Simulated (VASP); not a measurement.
# ScCu (Pm-3m) in VASP: notebook

Aim: see how the results for ScCu move with the level of theory and the settings. Levels: PBEsol, PBEsol+D3(BJ). Tasks: single point.

Everything below comes from runs of VASP 6.6.1. Logs are shortened: lines on timing, memory, paths and dates and some standing lists are left out, and cuts for length are marked.

### Step 1. The cell of the first run

It takes space group Pm-3m (No. 221, cubic). The conventional cell has a = 2.891 Å, b = 2.891 Å, c = 2.891 Å, α = 90.00°, β = 90.00°, γ = 90.00°. Within 3.3 Å of Sc (site symmetry m-3m) lie 8 Cu at 2.50 Å and 6 Sc at 2.89 Å. Cu (site symmetry m-3m) has 8 Sc at 2.50 Å and 6 Cu at 2.89 Å within 3.3 Å.

### Step 2. Single point, PBEsol (volume scaled by 0.7)

INCAR reads:

```
SYSTEM = ScCu
PREC = Accurate
ENCUT = 520
EDIFF = 1E-6
ISMEAR = -1
SIGMA = 0.05
LREAL = .False.
LASPH = .True.
NELM = 60
ALGO = Normal
ISIF = 2
LWAVE = .False.
LCHARG = .False.
GGA = PS
NBANDS = 18
```

KPOINTS reads:

```
regular mesh
0
Gamma
  11 11 11
  0 0 0
```

POSCAR reads:

```
ScCu
1.0
    2.8910154297      0.0000000000      0.0000000000
    0.0000000000      2.8910154297      0.0000000000
    0.0000000000      0.0000000000      2.8910154297
Sc Cu
1 1
Direct
    0.5000000000      0.5000000000      0.5000000000
    0.0000000000      0.0000000000      0.0000000000
```

Potentials or basis: VASP PAW PBE potentials, release 64 (Sc_sv, Cu).

The run is started by

```bash
$ cat potpaw_PBE.64/Sc_sv/POTCAR potpaw_PBE.64/Cu/POTCAR > POTCAR
$ mpirun -np 1 vasp_std > vasp.out
```

OUTCAR:

```text
SYSTEM = ScCu
   PREC = Accurate
   ENCUT = 520
   EDIFF = 1E-6
   ISMEAR = -1
   LREAL = .False.
   LASPH = .True.
   NELM = 60
   ISIF = 2
   GGA = PS

 ion  position               nearest neighbor table
   1  0.500  0.500  0.500-   2 2.50   2 2.50   2 2.50   2 2.50   2 2.50   2 2.50   2 2.50   2 2.50

   2  0.000  0.000  0.000-   1 2.50   1 2.50   1 2.50   1 2.50   1 2.50   1 2.50   1 2.50   1 2.50

  LATTYP: Found a simple cubic cell.
 ALAT       =     2.8910154297

  Lattice vectors:

 A1 = (   2.8910154297,   0.0000000000,   0.0000000000)
 A2 = (   0.0000000000,   2.8910154297,   0.0000000000)
 A3 = (   0.0000000000,   0.0000000000,   2.8910154297)

Analysis of symmetry for initial positions (statically):
=====================================================================
 Subroutine PRICEL returns:
 Original cell was already a primitive cell.

 Routine SETGRP: Setting up the symmetry group for a
 simple cubic supercell.

 Subroutine GETGRP returns: Found 48 space group operations
 (whereof 48 operations were pure point group operations)
 out of a pool of 48 trial point group operations.

The static configuration has the point symmetry O_h .

Analysis of symmetry for dynamics (positions and initial velocities):
=====================================================================
 Subroutine PRICEL returns:
 Original cell was already a primitive cell.

 Routine SETGRP: Setting up the symmetry group for a
 simple cubic supercell.

 Subroutine GETGRP returns: Found 48 space group operations
 (whereof 48 operations were pure point group operations)
 out of a pool of 48 trial point group operations.

The dynamic configuration has the point symmetry O_h .

 Subroutine INISYM returns: Found 48 space group operations
 (whereof 48 operations are pure point group operations),
 and found     1 'primitive' translations

----------------------------------------------------------------------------------------

                                     Primitive cell

  volume of cell :      24.1630

  direct lattice vectors                    reciprocal lattice vectors
     2.891015430  0.000000000  0.000000000     0.345899226  0.000000000  0.000000000
     0.000000000  2.891015430  0.000000000     0.000000000  0.345899226  0.000000000
     0.000000000  0.000000000  2.891015430     0.000000000  0.000000000  0.345899226

  length of vectors
[... 78 lines left out ...]
   LSORBIT =      F    spin-orbit coupling
   LASPH  =      T    aspherical Exc in radial PAW
   ENCUT  =  520.0 eV  38.22 Ry    6.18 a.u.   5.38  5.38  5.38*2*pi/ulx,y,z
   NELM   =     60;   NELMIN=  2; NELMDL= -5     # of ELM steps
   EDIFF  = 0.1E-05   stopping-criterion for ELM
   LREAL  =      F    real-space projection
   EDIFFG = 0.1E-04   stopping-criterion for IOM
   NSW    =      0    number of steps for IOM
   IBRION =     -1    ionic relax: 0-MD 1-quasi-New 2-CG
   NFREE  =      0    steps in history (QN), initial steepest desc. (CG)
   ISIF   =      2    stress and relaxation
   ISYM   =      2    0-nonsym 1-usesym 2-fastsym
   POTIM  = 0.5000    time-step for ionic-motion
   TEBEG  =    0.0;   TEEND  =   0.0 temperature during run
   PSTRESS=    0.0 pullay stress
   NELECT =      22.0000    total number of electrons
   NUPDOWN=      -1.0000    fix difference up-down
   EMIN   =  10.00;   EMAX   =-10.00  energy-range for DOS
   EFERMI =   0.00;   METHOD = LEGACY
   ISMEAR =    -1;   SIGMA  =   0.05  broadening in eV -4-tet -1-fermi 0-gaus
   EFERMI_NEDOS =   21; number of points for ismear=-14 and -15
   IALGO  =     38    algorithm
   IMIX   =      4    mixing-type and parameters
     AMIX     =   0.40;   BMIX     =  1.00
     AMIX_MAG =   1.60;   BMIX_MAG =  1.00
  volume/ion in A,a.u.               =      12.08        81.53
  Fermi-wavevector in a.u.,A,eV,Ry     =   1.586714  2.998455 34.254861  2.517661
  Thomas-Fermi vector in A             =   2.685983
   LORBIT       =      0    0 simple, 1 ext, 2 COOP (PROOUT), +10 PAW based schemes
   GGA     = PS    functional components
   LHFCALC =     F    Hartree Fock is set to
   AEXX    =    0.0000 exact exchange contribution
   IVDW    =     0    specifies the selected vdW correction
   LEPSILON=     F    determine dielectric tensor
   LRPA    =     F    only Hartree local field effects (RPA)
 non-spin polarized calculation
  energy-cutoff  :      520.00
  volume of cell :       24.16
 maximum number of plane-waves:       665
 NGX is ok and might be reduce to    24
   NGX = 11   NGY = 11   NGZ = 11

 number of electron      21.9999994 magnetization

 Free energy of the ion-electron system (eV)
  ---------------------------------------------------
  ext. energy  EPLUGINS =         0.00000000
  ---------------------------------------------------
  free energy    TOTEN  =       -10.17074233 eV

  energy without entropy =      -10.16011476  energy(sigma->0) =      -10.16542855

 E-fermi :   8.9365     XC(G=0): -13.1290

 val. band max:        8.9003732261   @ k =   0.4545   0.4545   0.0909
 cond. band min:       8.9437190115   @ k =   0.4545   0.0909   0.0000
 fundamental gap:      0.0433457853
 Fermi energy:         8.9364663359

 k-point     1 :       0.0000    0.0000    0.0000
  band No.  band energies     occupation
      1     -39.7537      2.00000
      2     -18.2279      2.00000
      3     -18.2279      2.00000
      4     -18.2279      2.00000
      5       0.3759      2.00000
      6       3.2166      2.00000
[... 481 lines left out ...]
      5       2.2267      2.00000
      6       3.7062      2.00000
[... 10 lines left out ...]
     17      20.5077      0.00000
     18      20.5618      0.00000

 [... further k-points ...]

------------------------ aborting loop because EDIFF is reached ----------------------------------------

  FORCE on cell =-STRESS in cart. coord.  units (eV):
  Direction    XX          YY          ZZ          XY          YZ          ZX
  --------------------------------------------------------------------------------------
  -------------------------------------------------------------------------------------
  Total        8.8679612      8.8679612      8.8679612     -0.0000000      0.0000000     -0.0000000
  in kB      588.0078683    588.0078683    588.0078683     -0.0000000      0.0000000     -0.0000000
  external PRESSURE =     588.0078683 kB  Pullay stress =       0.0000000 kB

 VOLUME and BASIS-vectors are now :
 -----------------------------------------------------------------------------
  energy-cutoff  :      520.00
  volume of cell :       24.16
      direct lattice vectors                 reciprocal lattice vectors
     2.891015430  0.000000000  0.000000000     0.345899226  0.000000000  0.000000000
     0.000000000  2.891015430  0.000000000     0.000000000  0.345899226  0.000000000
     0.000000000  0.000000000  2.891015430     0.000000000  0.000000000  0.345899226

 POSITION                                       TOTAL-FORCE (eV/Angst)
 -----------------------------------------------------------------------------------
      1.44551      1.44551      1.44551         0.000000      0.000000      0.000000
      0.00000      0.00000      0.00000         0.000000      0.000000      0.000000
 -----------------------------------------------------------------------------------
    total drift:                                0.000000      0.000000     -0.000000

  FREE ENERGIE OF THE ION-ELECTRON SYSTEM (eV)
  ---------------------------------------------------
  free  energy   TOTEN  =       -10.1707423315 eV

  energy  without entropy=      -10.1601147598  energy(sigma->0) =      -10.16542855
```

It took 17 s on 1 thread of Intel Xeon Platinum 8259CL at 2.50GHz (Skylake/Cascade Lake), shared host; peak memory 0.16 GiB.

Results:

| Quantity | Value |
| --- | --- |
| Free energy | -10.1707 eV |
| Pressure | 58.8 GPa |
| Band gap on the k mesh | zero (band 11 reaches 9.54 eV, above the bottom of band 12 at 6.53 eV) |

Caveat: the cell differs from its parent crystal (volume scaled by 0.7); the PAW data sets were made with another functional, which shifts forces and pressure a little.

### Step 3. Single point, PBEsol (volume scaled by 0.9)

INCAR reads:

```
PREC = Accurate
ENCUT = 520
EDIFF = 1E-6
ISMEAR = -1
SIGMA = 0.05
LREAL = F
LASPH = T
NELM = 80
ALGO = Normal
ISIF = 2
LWAVE = F
LCHARG = T
GGA = PS
LELF = T
LVHAR = T
NBANDS = 18
```

KPOINTS reads:

```
regular mesh
0
Gamma
  11 11 11
```

POSCAR reads:

```
ScCu
1.0
    3.1436334363      0.0000000000      0.0000000000
    0.0000000000      3.1436334363      0.0000000000
    0.0000000000      0.0000000000      3.1436334363
Sc Cu
1 1
Direct
    0.5000000000      0.5000000000      0.5000000000
    0.0000000000      0.0000000000      0.0000000000
```

Potentials or basis: VASP PAW PBE potentials, release 64 (Sc_sv, Cu).

The run is started by

```bash
$ cat potpaw_PBE.64/Sc_sv/POTCAR potpaw_PBE.64/Cu/POTCAR > POTCAR
$ mpirun -np 1 vasp_std > vasp.out
```

Wall time 17 s (1 thread of Intel Xeon Platinum 8259CL at 2.50GHz (Skylake/Cascade Lake), shared host); peak memory 0.16 GiB.

Results (log left out):

```
Free energy            : -11.3964 eV
Pressure               : 7.3 GPa
Band gap on the k mesh : zero (band 11 reaches 6.85 eV, above the bottom of band 12 at 4.71 eV)
```

Levels at points of the mesh, in eV from the Fermi level:
```
           k point  band 8  band 9  band 10  band 11  band 12  band 13  band 14  band 15
(0.00, 0.00, 0.00)   -3.27   -3.27    -3.27     0.53     0.53     3.57     3.57     3.57
```

Caveat: the cell differs from its parent crystal (volume scaled by 0.9); the PAW data sets were made with another functional, which shifts forces and pressure a little.

### Step 4. Single point, PBEsol

This run uses another cell than the first one, of 17.26 Å³/atom, 1.429 times its volume.

INCAR reads:

```
PREC = Accurate
ENCUT = 520
EDIFF = 1E-6
ISMEAR = -1
SIGMA = 0.05
LREAL = F
LASPH = T
NELM = 100
ALGO = Normal
ISIF = 2
LWAVE = F
LCHARG = F
GGA = PS
NBANDS = 18
```

KPOINTS is that of step 3.

POSCAR reads:

```
ScCu
1.0
    3.2560000000      0.0000000000      0.0000000000
    0.0000000000      3.2560000000      0.0000000000
    0.0000000000      0.0000000000      3.2560000000
Sc Cu
1 1
Direct
    0.5000000000      0.5000000000      0.5000000000
    0.0000000000      0.0000000000      0.0000000000
```

Potentials or basis: VASP PAW PBE potentials, release 64 (Sc_sv, Cu).

The run is started by

```bash
$ cat potpaw_PBE.64/Sc_sv/POTCAR potpaw_PBE.64/Cu/POTCAR > POTCAR
$ mpirun -np 1 vasp_std > vasp.out
```

OUTCAR:

```text
PREC = Accurate
   ENCUT = 520
   EDIFF = 1E-6
   ISMEAR = -1
   LREAL = F
   LASPH = T
   NELM = 100
   ISIF = 2
   GGA = PS

 ion  position               nearest neighbor table
   1  0.500  0.500  0.500-   2 2.82   2 2.82   2 2.82   2 2.82   2 2.82   2 2.82   2 2.82   2 2.82

   2  0.000  0.000  0.000-   1 2.82   1 2.82   1 2.82   1 2.82   1 2.82   1 2.82   1 2.82   1 2.82

  LATTYP: Found a simple cubic cell.
 ALAT       =     3.2560000000

[... 689 lines left out ...]

 [... further k-points ...]

------------------------ aborting loop because EDIFF is reached ----------------------------------------

  FORCE on cell =-STRESS in cart. coord.  units (eV):
  Direction    XX          YY          ZZ          XY          YZ          ZX
  --------------------------------------------------------------------------------------
  -------------------------------------------------------------------------------------
  Total       -0.7530352     -0.7530352     -0.7530352      0.0000000      0.0000000      0.0000000
  in kB      -34.9520500    -34.9520500    -34.9520500      0.0000000      0.0000000      0.0000000
  external PRESSURE =     -34.9520500 kB  Pullay stress =       0.0000000 kB

 VOLUME and BASIS-vectors are now :
 -----------------------------------------------------------------------------
  energy-cutoff  :      520.00
  volume of cell :       34.52
      direct lattice vectors                 reciprocal lattice vectors
     3.256000000  0.000000000  0.000000000     0.307125307  0.000000000  0.000000000
     0.000000000  3.256000000  0.000000000     0.000000000  0.307125307  0.000000000
     0.000000000  0.000000000  3.256000000     0.000000000  0.000000000  0.307125307

 POSITION                                       TOTAL-FORCE (eV/Angst)
 -----------------------------------------------------------------------------------
      1.62800      1.62800      1.62800         0.000000      0.000000      0.000000
      0.00000      0.00000      0.00000         0.000000      0.000000      0.000000
 -----------------------------------------------------------------------------------
    total drift:                                0.000000      0.000000     -0.000000

  FREE ENERGIE OF THE ION-ELECTRON SYSTEM (eV)
  ---------------------------------------------------
  free  energy   TOTEN  =       -11.4279592408 eV

  energy  without entropy=      -11.4136401069  energy(sigma->0) =      -11.42079967
```

OSZICAR:

```text
N       E                     dE             d eps       ncg     rms          rms(c)
DAV:   1     0.206239389645E+03    0.20624E+03   -0.11160E+04  2088   0.165E+03
DAV:   2    -0.533509799882E+01   -0.21157E+03   -0.20671E+03  2016   0.398E+02
DAV:   3    -0.135574722776E+02   -0.82224E+01   -0.80642E+01  2654   0.109E+02
DAV:   4    -0.136986098097E+02   -0.14114E+00   -0.14080E+00  2912   0.138E+01
DAV:   5    -0.137003478022E+02   -0.17380E-02   -0.17379E-02  2750   0.129E+00    0.128E+01
DAV:   6    -0.133682176983E+02    0.33213E+00   -0.25446E+01  2064   0.108E+02    0.819E+00
DAV:   7    -0.114794509717E+02    0.18888E+01   -0.66931E+00  2684   0.486E+01    0.124E+00
DAV:   8    -0.114517917676E+02    0.27659E-01   -0.29392E-01  3186   0.604E+00    0.130E+00
DAV:   9    -0.114409945627E+02    0.10797E-01   -0.20874E-01  2722   0.965E+00    0.785E-01
DAV:  10    -0.114280222329E+02    0.12972E-01   -0.53766E-02  2734   0.484E+00    0.955E-02
DAV:  11    -0.114279521646E+02    0.70068E-04   -0.13939E-03  2998   0.655E-01    0.199E-02
DAV:  12    -0.114279659292E+02   -0.13765E-04   -0.99681E-05  3042   0.172E-01    0.221E-02
DAV:  13    -0.114279590775E+02    0.68517E-05   -0.30721E-05  3004   0.112E-01    0.137E-03
DAV:  14    -0.114279592408E+02   -0.16327E-06   -0.86198E-07  1348   0.866E-03
   1 F= -.11427959E+02 E0= -.11420800E+02  d E =-.143191E-01
```

stdout:

```text
POSCAR found type information on POSCAR ScCu
 POSCAR found :  2 types and       2 ions
 scaLAPACK will be used
 -----------------------------------------------------------------------------
|                                                                             |
|                                                                             |
|     You enforced a specific xc type in the INCAR file but a different       |
|     I HOPE YOU KNOW WHAT YOU ARE DOING!                                     |
|                                                                             |
 -----------------------------------------------------------------------------

 LDA part: xc-table for (Slater+PW92), standard interpolation
 POSCAR, INCAR and KPOINTS ok, starting setup
 FFT: planning ... GRIDC
 FFT: planning ... GRID_SOFT
 FFT: planning ... GRID
 WAVECAR not read
 entering main loop
```

It took 17 s on 1 thread of Intel Xeon Platinum 8259CL at 2.50GHz (Skylake/Cascade Lake), shared host; peak memory 0.16 GiB.

Results:

* Free energy: -11.4280 eV
* Pressure: -3.5 GPa
* Band gap on the k mesh: zero (band 11 reaches 5.89 eV, above the bottom of band 12 at 4.04 eV)

Caveat: the PAW data sets were made with another functional, which shifts forces and pressure a little.

(Continued in part 2 of 2.)
